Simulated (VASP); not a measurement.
# Al2Au with r2SCAN + rVV10: from relaxation to properties, part 4 of 4

Wanted: the relaxed cell of Al2Au and its properties. The start is a cell from a database of measured crystal structures.

VASP 6.6.1; r2SCAN with rVV10; plane waves and PAW (Al, Au).

Still holding for the runs below: This run has no spin polarisation. Its electron count is odd, so without a moment it is a metal by construction.

So far. Step 4 (Single point with fields (r2SCAN + rVV10)): In this run the pressure is 0.04 GPa, small enough to go on. Step 5 (Bands along the symmetry lines (r2SCAN + rVV10)): There is no gap at this level. The relaxed cell has a = 5.993 Å (conventional setting).

## (6) Density of states (r2SCAN + rVV10)

Here the states are counted by energy and projected on the atoms. The mesh is finer than in the run before.

INCAR reads:

```
SYSTEM = Al2Au
PREC = Accurate
ENCUT = 400
EDIFF = 1E-06
NELM = 100
ISMEAR = -5
SIGMA = 0.2
LREAL = .FALSE.
ALGO = Normal
METAGGA = R2SCAN
LUSE_VDW = .TRUE.
IVDW_NL = 2
BPARAM = 11.95
CPARAM = 0.0093
LASPH = .TRUE.
NBANDS = 21
LORBIT = 11
LWAVE = .FALSE.
LCHARG = .FALSE.
KPAR = 2
NEDOS = 2001
```

POSCAR reads:

```
Al2Au
1.0
    0.0000000000      2.9965661123      2.9965661123
    2.9965661123      0.0000000000      2.9965661123
    2.9965661123      2.9965661123      0.0000000000
Al Au
2 1
Direct
    0.2500000000      0.2500000000      0.2500000000
    0.7500000000      0.7500000000      0.7500000000
    0.0000000000      0.0000000000      0.0000000000
```

KPOINTS reads:

```
Automatic mesh
0
Gamma
8 8 8
0 0 0
```

The projector-augmented-wave data sets are Al and Au (PBE family, release 64).

Launch:

```console
$ mpirun -np 2 vasp_std
```

Log:

```text
[... set-up lines as in an earlier step ...]
 entering main loop
       N       E                     dE             d eps       ncg     rms          rms(c)
Total rVV10 correction in eV:      0.4115283    23.2542185
Total rVV10 correction in eV:      0.4115283    23.2542185
DAV:   1    -0.691736420511E+01   -0.69174E+01   -0.58436E+03  1250   0.554E+02
DAV:   2    -0.690251049368E+02   -0.62108E+02   -0.56965E+02  1396   0.138E+02
DAV:   3    -0.705206345791E+02   -0.14955E+01   -0.14854E+01  1485   0.191E+01
DAV:   4    -0.705337661305E+02   -0.13132E-01   -0.13111E-01  1406   0.206E+00
DAV:   5    -0.705340187710E+02   -0.25264E-03   -0.25221E-03  1466   0.297E-01    0.103E+01
Total rVV10 correction in eV:      0.3934424    23.2542183
Total rVV10 correction in eV:      0.3934424    23.2542183
DAV:   6    -0.652439877657E+02    0.52900E+01   -0.52466E+00  1323   0.203E+01    0.545E+00
Total rVV10 correction in eV:      0.3962320    23.2542182
Total rVV10 correction in eV:      0.3962320    23.2542182
DAV:   7    -0.651508400826E+02    0.93148E-01   -0.22586E-01  1343   0.401E+00    0.238E+00
Total rVV10 correction in eV:      0.3973053    23.2542182
Total rVV10 correction in eV:      0.3973053    23.2542182
DAV:   8    -0.651462783237E+02    0.45618E-02   -0.32560E-02  1393   0.106E+00    0.533E-01
Total rVV10 correction in eV:      0.3974296    23.2542182
Total rVV10 correction in eV:      0.3974296    23.2542182
DAV:   9    -0.651452331682E+02    0.10452E-02   -0.98203E-03  1465   0.888E-01    0.159E-01
Total rVV10 correction in eV:      0.3975701    23.2542182
Total rVV10 correction in eV:      0.3975701    23.2542182
DAV:  10    -0.651453050933E+02   -0.71925E-04   -0.38546E-04  1421   0.109E-01    0.109E-01
Total rVV10 correction in eV:      0.3976915    23.2542182
Total rVV10 correction in eV:      0.3976915    23.2542182
DAV:  11    -0.651452462859E+02    0.58807E-04   -0.70298E-05  1445   0.547E-02    0.999E-03
Total rVV10 correction in eV:      0.3976993    23.2542182
Total rVV10 correction in eV:      0.3976993    23.2542182
DAV:  12    -0.651452467228E+02   -0.43695E-06   -0.30679E-06  1426   0.124E-02
Total rVV10 correction in eV:      0.3977124    23.2542182
Total rVV10 correction in eV:      0.3977124    23.2542182
Total rVV10 correction in eV:      0.3977126    23.2542182
Total rVV10 correction in eV:      0.3977126    23.2542182
   1 F= -.65145247E+02 E0= -.65145247E+02  d E =0.000000E+00
 -----------------------------------------------------------------------------
|                                                                             |
|           W    W    AA    RRRRR   N    N  II  N    N   GGGG   !!!           |
|           W    W   A  A   R    R  NN   N  II  NN   N  G    G  !!!           |
|           W    W  A    A  R    R  N N  N  II  N N  N  G       !!!           |
|           W WW W  AAAAAA  RRRRR   N  N N  II  N  N N  G  GGG   !            |
|           WW  WW  A    A  R   R   N   NN  II  N   NN  G    G                |
|           W    W  A    A  R    R  N    N  II  N    N   GGGG   !!!           |
|                                                                             |
|     Tetrahedron method does not include variations of the Fermi             |
|     occupations, so forces and stress will be inaccurate. We suggest        |
|     using a different smearing scheme ISMEAR = 1 or 2 for metals in         |
|     relaxations.                                                            |
|                                                                             |
 -----------------------------------------------------------------------------
```

The job ended after 37 s (2 MPI ranks of Intel Xeon 6975P-C (Granite Rapids), shared host; peak memory 0.51 GiB).

From OUTCAR (step 6):

```text
   k-points           NKPTS =     29   k-points in BZ     NKDIM =     29   number of bands    NBANDS=     21

   NELECT =      17.0000    total number of electrons

 E-fermi :   7.6822

 k-point     1 :       0.0000    0.0000    0.0000
  band No.  band energies     occupation
    ...
      2       0.7809      2.00000
      3       0.7809      2.00000
      4       0.7809      2.00000
      5       1.7888      2.00000
      6       1.7888      2.00000
      7      10.6655      0.00000
      8      10.7838      0.00000
      9      10.7838      0.00000
     10      10.7838      0.00000
     11      11.9397      0.00000
    ...

  Total       -0.0292542     -0.0292542     -0.0292542      0.0000000      0.0000000      0.0000000
  in kB       -0.8709572     -0.8709572     -0.8709572      0.0000000      0.0000000      0.0000000
  external PRESSURE =      -0.8709572 kB  Pullay stress =       0.0000000 kB

 POSITION                                       TOTAL-FORCE (eV/Angst)
 -----------------------------------------------------------------------------------
      1.49828      1.49828      1.49828         0.000000      0.000000      0.000000
      4.49485      4.49485      4.49485        -0.000000     -0.000000     -0.000000
      0.00000      0.00000      0.00000        -0.000000     -0.000000     -0.000000
 -----------------------------------------------------------------------------------
    total drift:                               -0.000000     -0.000000      0.000000

  FREE ENERGIE OF THE ION-ELECTRON SYSTEM (eV)
  ---------------------------------------------------
  free  energy   TOTEN  =       -65.1452467228 eV

  energy  without entropy=      -65.1452467228  energy(sigma->0) =      -65.14524672

[... 6 parts as in an earlier step ...]

[... 10 further parts left out ...]
```

With tetrahedra the forces and stress of a metal are not exact derivatives of the energy.

Numbers from this step:

* SCF cycles: 12
* irreducible k-points: 29
* Fermi energy: 7.682 eV
* pressure: -0.08710 GPa
* DOS at the Fermi level: 0.9274 states/eV/cell

The density of states has structure finer than the step of the table below, so its rows give means over 1 eV, whole bins alone (the curve runs from -12.0 to 5.60 eV). Peaks (eV: height): total -7.2: 6.70, -6.6: 16.5, -5.8: 11.4, 4.7: 2.78; Au d -7.2: 3.87, -6.6: 12.1, -5.8: 9.61; Au p -7.2: 0.135, -6.6: 0.127, -4.7: 0.127, -1.8: 0.199; Al p -6.6: 0.567, -1.8: 0.174, 3.3: 0.215, 4.7: 0.398; Al s -8.8: 0.155, -7.2: 0.650, 3.3: 0.406, 4.5: 0.152.

States under -12.0 eV and over 5.6 eV are left out. Table of density of states by energy, zero at the Fermi level; means over each step; values in states/eV/cell:

```
energy (eV)   total     Au d     Au p     Al p    Al s     Au s
        -11  0.0769   1.1e-4   4.1e-4   4.2e-4  0.0141   0.0176
        -10   0.360  0.00626  0.00459  0.00546  0.0619   0.0789
         -9   0.756   0.0772   0.0117   0.0194   0.113    0.147
         -8   0.846    0.243   0.0134   0.0220   0.102    0.109
         -7    4.63     3.08   0.0578    0.126   0.204   0.0256
         -6    5.32     4.27   0.0110   0.0767  0.0112    0.152
         -5   0.788    0.273   0.0553   0.0367  0.0573   0.0595
         -4   0.719    0.155   0.0662   0.0467  0.0537   0.0669
         -3   0.842    0.148    0.100   0.0710  0.0615   0.0457
         -2    1.06    0.137    0.152    0.126  0.0473   0.0308
         -1    1.14    0.119    0.183    0.151  0.0339   0.0200
          0   0.907   0.0693    0.168    0.127  0.0205   0.0113
          1   0.409   0.0292   0.0840   0.0505  0.0124  0.00700
          2   0.478   0.0868   0.0431   0.0309  0.0740  0.00696
          3    1.72    0.262   0.0357    0.123   0.270   0.0334
          4   0.897    0.109   0.0248   0.0899  0.0654   0.0329
          5    1.91    0.243   0.0451    0.276   0.117   0.0700
```

The finer mesh and the other smearing move the Fermi level by +0.04 eV from the 6×6×6 run, a small shift, which tests the Fermi level alone. Of the states within 0.3 eV of the Fermi level, the largest shares in the PAW spheres are Au p 19 %, Al p 14 % and Au d 7 %. The rest lies in smaller channels or between the spheres.

## (7) Optical spectrum (r2SCAN + rVV10)

LOPTICS sums transitions from filled to empty bands. NBANDS is raised for it.

INCAR: that of step 6 with these lines changed.

```diff
@@ -5,3 +5,3 @@
 NELM = 100
-ISMEAR = -5
+ISMEAR = 1
 SIGMA = 0.2
@@ -15,3 +15,3 @@
 LASPH = .TRUE.
-NBANDS = 21
+NBANDS = 32
 LORBIT = 11
@@ -20,2 +20,4 @@
 KPAR = 2
-NEDOS = 2001
+LOPTICS = .TRUE.
+NEDOS = 1500
+CSHIFT = 0.1
```

POSCAR is that of step 6.

KPOINTS is that of step 6.

Launch:

```console
$ mpirun -np 2 vasp_std
```

Log:

```text
[... set-up lines as in an earlier step ...]
 entering main loop
       N       E                     dE             d eps       ncg     rms          rms(c)
Total rVV10 correction in eV:      0.4115283    23.2542185
Total rVV10 correction in eV:      0.4115283    23.2542185
DAV:   1     0.365066823398E+01    0.36507E+01   -0.51981E+03  1904   0.365E+02
DAV:   2    -0.684531681896E+02   -0.72104E+02   -0.63471E+02  2288   0.108E+02
DAV:   3    -0.705300490453E+02   -0.20769E+01   -0.20620E+01  2288   0.168E+01
DAV:   4    -0.705481821562E+02   -0.18133E-01   -0.18131E-01  2184   0.170E+00
DAV:   5    -0.705485037977E+02   -0.32164E-03   -0.32164E-03  2344   0.231E-01    0.103E+01
Total rVV10 correction in eV:      0.3934306    23.2542183
Total rVV10 correction in eV:      0.3934306    23.2542183
DAV:   6    -0.652560006737E+02    0.52925E+01   -0.35129E+00  2144   0.133E+01    0.542E+00
Total rVV10 correction in eV:      0.3962141    23.2542182
Total rVV10 correction in eV:      0.3962141    23.2542182
DAV:   7    -0.651602687526E+02    0.95732E-01   -0.15339E-01  2096   0.260E+00    0.234E+00
Total rVV10 correction in eV:      0.3972050    23.2542182
Total rVV10 correction in eV:      0.3972050    23.2542182
DAV:   8    -0.651562378662E+02    0.40309E-02   -0.20132E-02  2136   0.648E-01    0.553E-01
Total rVV10 correction in eV:      0.3974465    23.2542182
Total rVV10 correction in eV:      0.3974465    23.2542182
DAV:   9    -0.651554212200E+02    0.81665E-03   -0.72189E-03  2232   0.539E-01    0.133E-01
Total rVV10 correction in eV:      0.3975544    23.2542182
Total rVV10 correction in eV:      0.3975544    23.2542182
DAV:  10    -0.651554912110E+02   -0.69991E-04   -0.25774E-04  2224   0.613E-02    0.908E-02
Total rVV10 correction in eV:      0.3976772    23.2542182
Total rVV10 correction in eV:      0.3976772    23.2542182
DAV:  11    -0.651554582401E+02    0.32971E-04   -0.46661E-05  2272   0.331E-02    0.908E-03
Total rVV10 correction in eV:      0.3976899    23.2542182
Total rVV10 correction in eV:      0.3976899    23.2542182
DAV:  12    -0.651554558058E+02    0.24343E-05   -0.27802E-06  2344   0.863E-03    0.388E-03
Total rVV10 correction in eV:      0.3977036    23.2542182
Total rVV10 correction in eV:      0.3977036    23.2542182
DAV:  13    -0.651554556692E+02    0.13664E-06   -0.44308E-07  1840   0.282E-03
Total rVV10 correction in eV:      0.3977046    23.2542182
Total rVV10 correction in eV:      0.3977046    23.2542182
Total rVV10 correction in eV:      0.3977042    23.2542182
Total rVV10 correction in eV:      0.3977042    23.2542182
   1 F= -.65155456E+02 E0= -.65154948E+02  d E =-.152159E-02
 optical routines
 imaginary and real dielectric function
 direction            1
 direction            2
 direction            3
```

Elapsed: 50 s, on 2 MPI ranks; peak memory 0.52 GiB.

Parts of OUTCAR (step 7):

```text
   k-points           NKPTS =     29   k-points in BZ     NKDIM =     29   number of bands    NBANDS=     32

   NELECT =      17.0000    total number of electrons

 E-fermi :   7.7517

 k-point     1 :       0.0000    0.0000    0.0000
  band No.  band energies     occupation
    ...
      2       0.7797      2.00000
      3       0.7797      2.00000
      4       0.7797      2.00000
      5       1.7873      2.00000
      6       1.7873      2.00000
      7      10.6659     -0.00000
      8      10.7835     -0.00000
      9      10.7835     -0.00000
     10      10.7835     -0.00000
     11      11.9394      0.00000
    ...

  Total       -0.0400894     -0.0400894     -0.0400894     -0.0000000      0.0000000     -0.0000000
  in kB       -1.1935447     -1.1935447     -1.1935447     -0.0000000      0.0000000     -0.0000000
  external PRESSURE =      -1.1935447 kB  Pullay stress =       0.0000000 kB

  FREE ENERGIE OF THE ION-ELECTRON SYSTEM (eV)
  ---------------------------------------------------
  free  energy   TOTEN  =       -65.1554556692 eV

  energy  without entropy=      -65.1539340800  energy(sigma->0) =      -65.15494847

 plasma frequency squared (from intraband transitions) (eV^2)
  --------------------------------------------------------------------------------------
      51.359       0.000      -0.000
      -0.000      51.359       0.000
       0.000       0.000      51.359

[... 8 parts as in an earlier step ...]

[... 9 further parts left out ...]
```

These are independent-particle spectra without excitons or local fields, and fine structure depends on the mesh and on CSHIFT. The intraband (Drude) part is not in this spectrum.

This step gave:

| Quantity | Value |
| --- | --- |
| SCF cycles | 13 |
| bands | 32 |
| free energy (TOTEN) | -65.1555 eV |
| energy at zero smearing | -65.1549 eV |
| Fermi energy | 7.752 eV |
| pressure | -0.1194 GPa |

The imaginary dielectric function, xx has structure finer than the step of the table below, so its rows give means over 1 eV, whole bins alone (the curve runs from 0 to 25.0 eV). Peaks (eV: height): 0.2: 518.

The imaginary dielectric function, xx by photon energy; means over each step:

```csv
photon energy (eV),"imaginary dielectric function, xx"
1,21.0
2,4.15
3,15.0
4,9.58
5,9.58
6,4.62
7,2.54
8,1.82
9,2.08
10,2.34
11,1.74
12,1.63
13,1.48
14,1.09
15,1.01
16,0.784
17,0.664
18,0.590
19,0.615
20,0.556
21,0.512
22,0.496
23,0.432
24,0.450
```

The real dielectric function, xx by photon energy:

photon energy (eV), real dielectric function, xx and a bar from the least value:
```
      0.0        718 ##############################
      0.5        -93 
      1.0        -24 ###
      1.5         -4 ###
      2.0          5 ####
      2.5          8 ####
      3.0         16 ####
      3.5         -3 ###
      4.0         -5 ###
      4.5          1 ###
      5.0         -2 ###
      5.5         -5 ###
      6.0         -5 ###
      6.5         -3 ###
      7.0         -1 ###
      7.5         -2 ###
      8.0         -1 ###
      8.5          0 ###
      9.0          0 ###
      9.5          0 ###
     10.0         -1 ###
     10.5          0 ###
     11.0          0 ###
     11.5          0 ###
     12.0          0 ###
     12.5          0 ###
     13.0          0 ###
     13.5          0 ###
     14.0          0 ###
     14.5          0 ###
     15.0          0 ###
     15.5          0 ###
     16.0          0 ###
     16.5          0 ###
     17.0          0 ###
     17.5          0 ###
     18.0          0 ###
     18.5          0 ###
     19.0          0 ###
     19.5          0 ###
     20.0          0 ###
     20.5          0 ###
     21.0          0 ###
     21.5          0 ###
     22.0          0 ###
     22.5          0 ###
     23.0          0 ###
     23.5          0 ###
     24.0          0 ###
     24.5          0 ###
```

## (8) What came out

```yaml
relaxed_volume: 17.94 Å³/atom
relaxed_conventional_cell_a_b_c: 5.993, 5.993, 5.993 Å
space_group_after_relaxing_within_0p02_a: Fm-3m (No. 225)
band_gap: none, a metal
dos_at_the_fermi_level: 0.927 states/eV/cell
```

In words: With r2SCAN + rVV10, Al2Au relaxes to 17.94 Å³/atom in space group Fm-3m (held by the symmetry of the run) and comes out as a metal. Against the listed cell the volume lies -0.3 %. Bands along the symmetry lines (r2SCAN + rVV10): Of the bands kept, 3 cross the Fermi level on this path. Spin-orbit coupling is left out, and with elements this heavy it would split and shift bands near the Fermi level. The k-sampling is coarse for a metal, so the Fermi level, pressures and the shape of the cell carry errors. With an odd electron count and no spin the cell is a metal by construction. No search among competing phases was made, and a listed structure need not be the one stable at ambient conditions. All values are for a static lattice at zero temperature.

[Lines on the potential files, build, host, timing and source positions are cut from VASP's logs without a mark.]

[Logs are printed without paths, hosts, clocks, repeated set-up lines and the standing remarks that a program may print on its own settings, such as how far it seeks lower states.]

[Hosts, paths, dates, database ids (printed as entryN), source tags and the programs' standing remarks are cut or masked in the printed files.]

[A measured line is paired with the nearest computed mode of its activity, which favours agreement.]

[In band tables of VASP the shares of atoms and orbitals are scaled to a sum of 1 inside the atoms' spheres.]
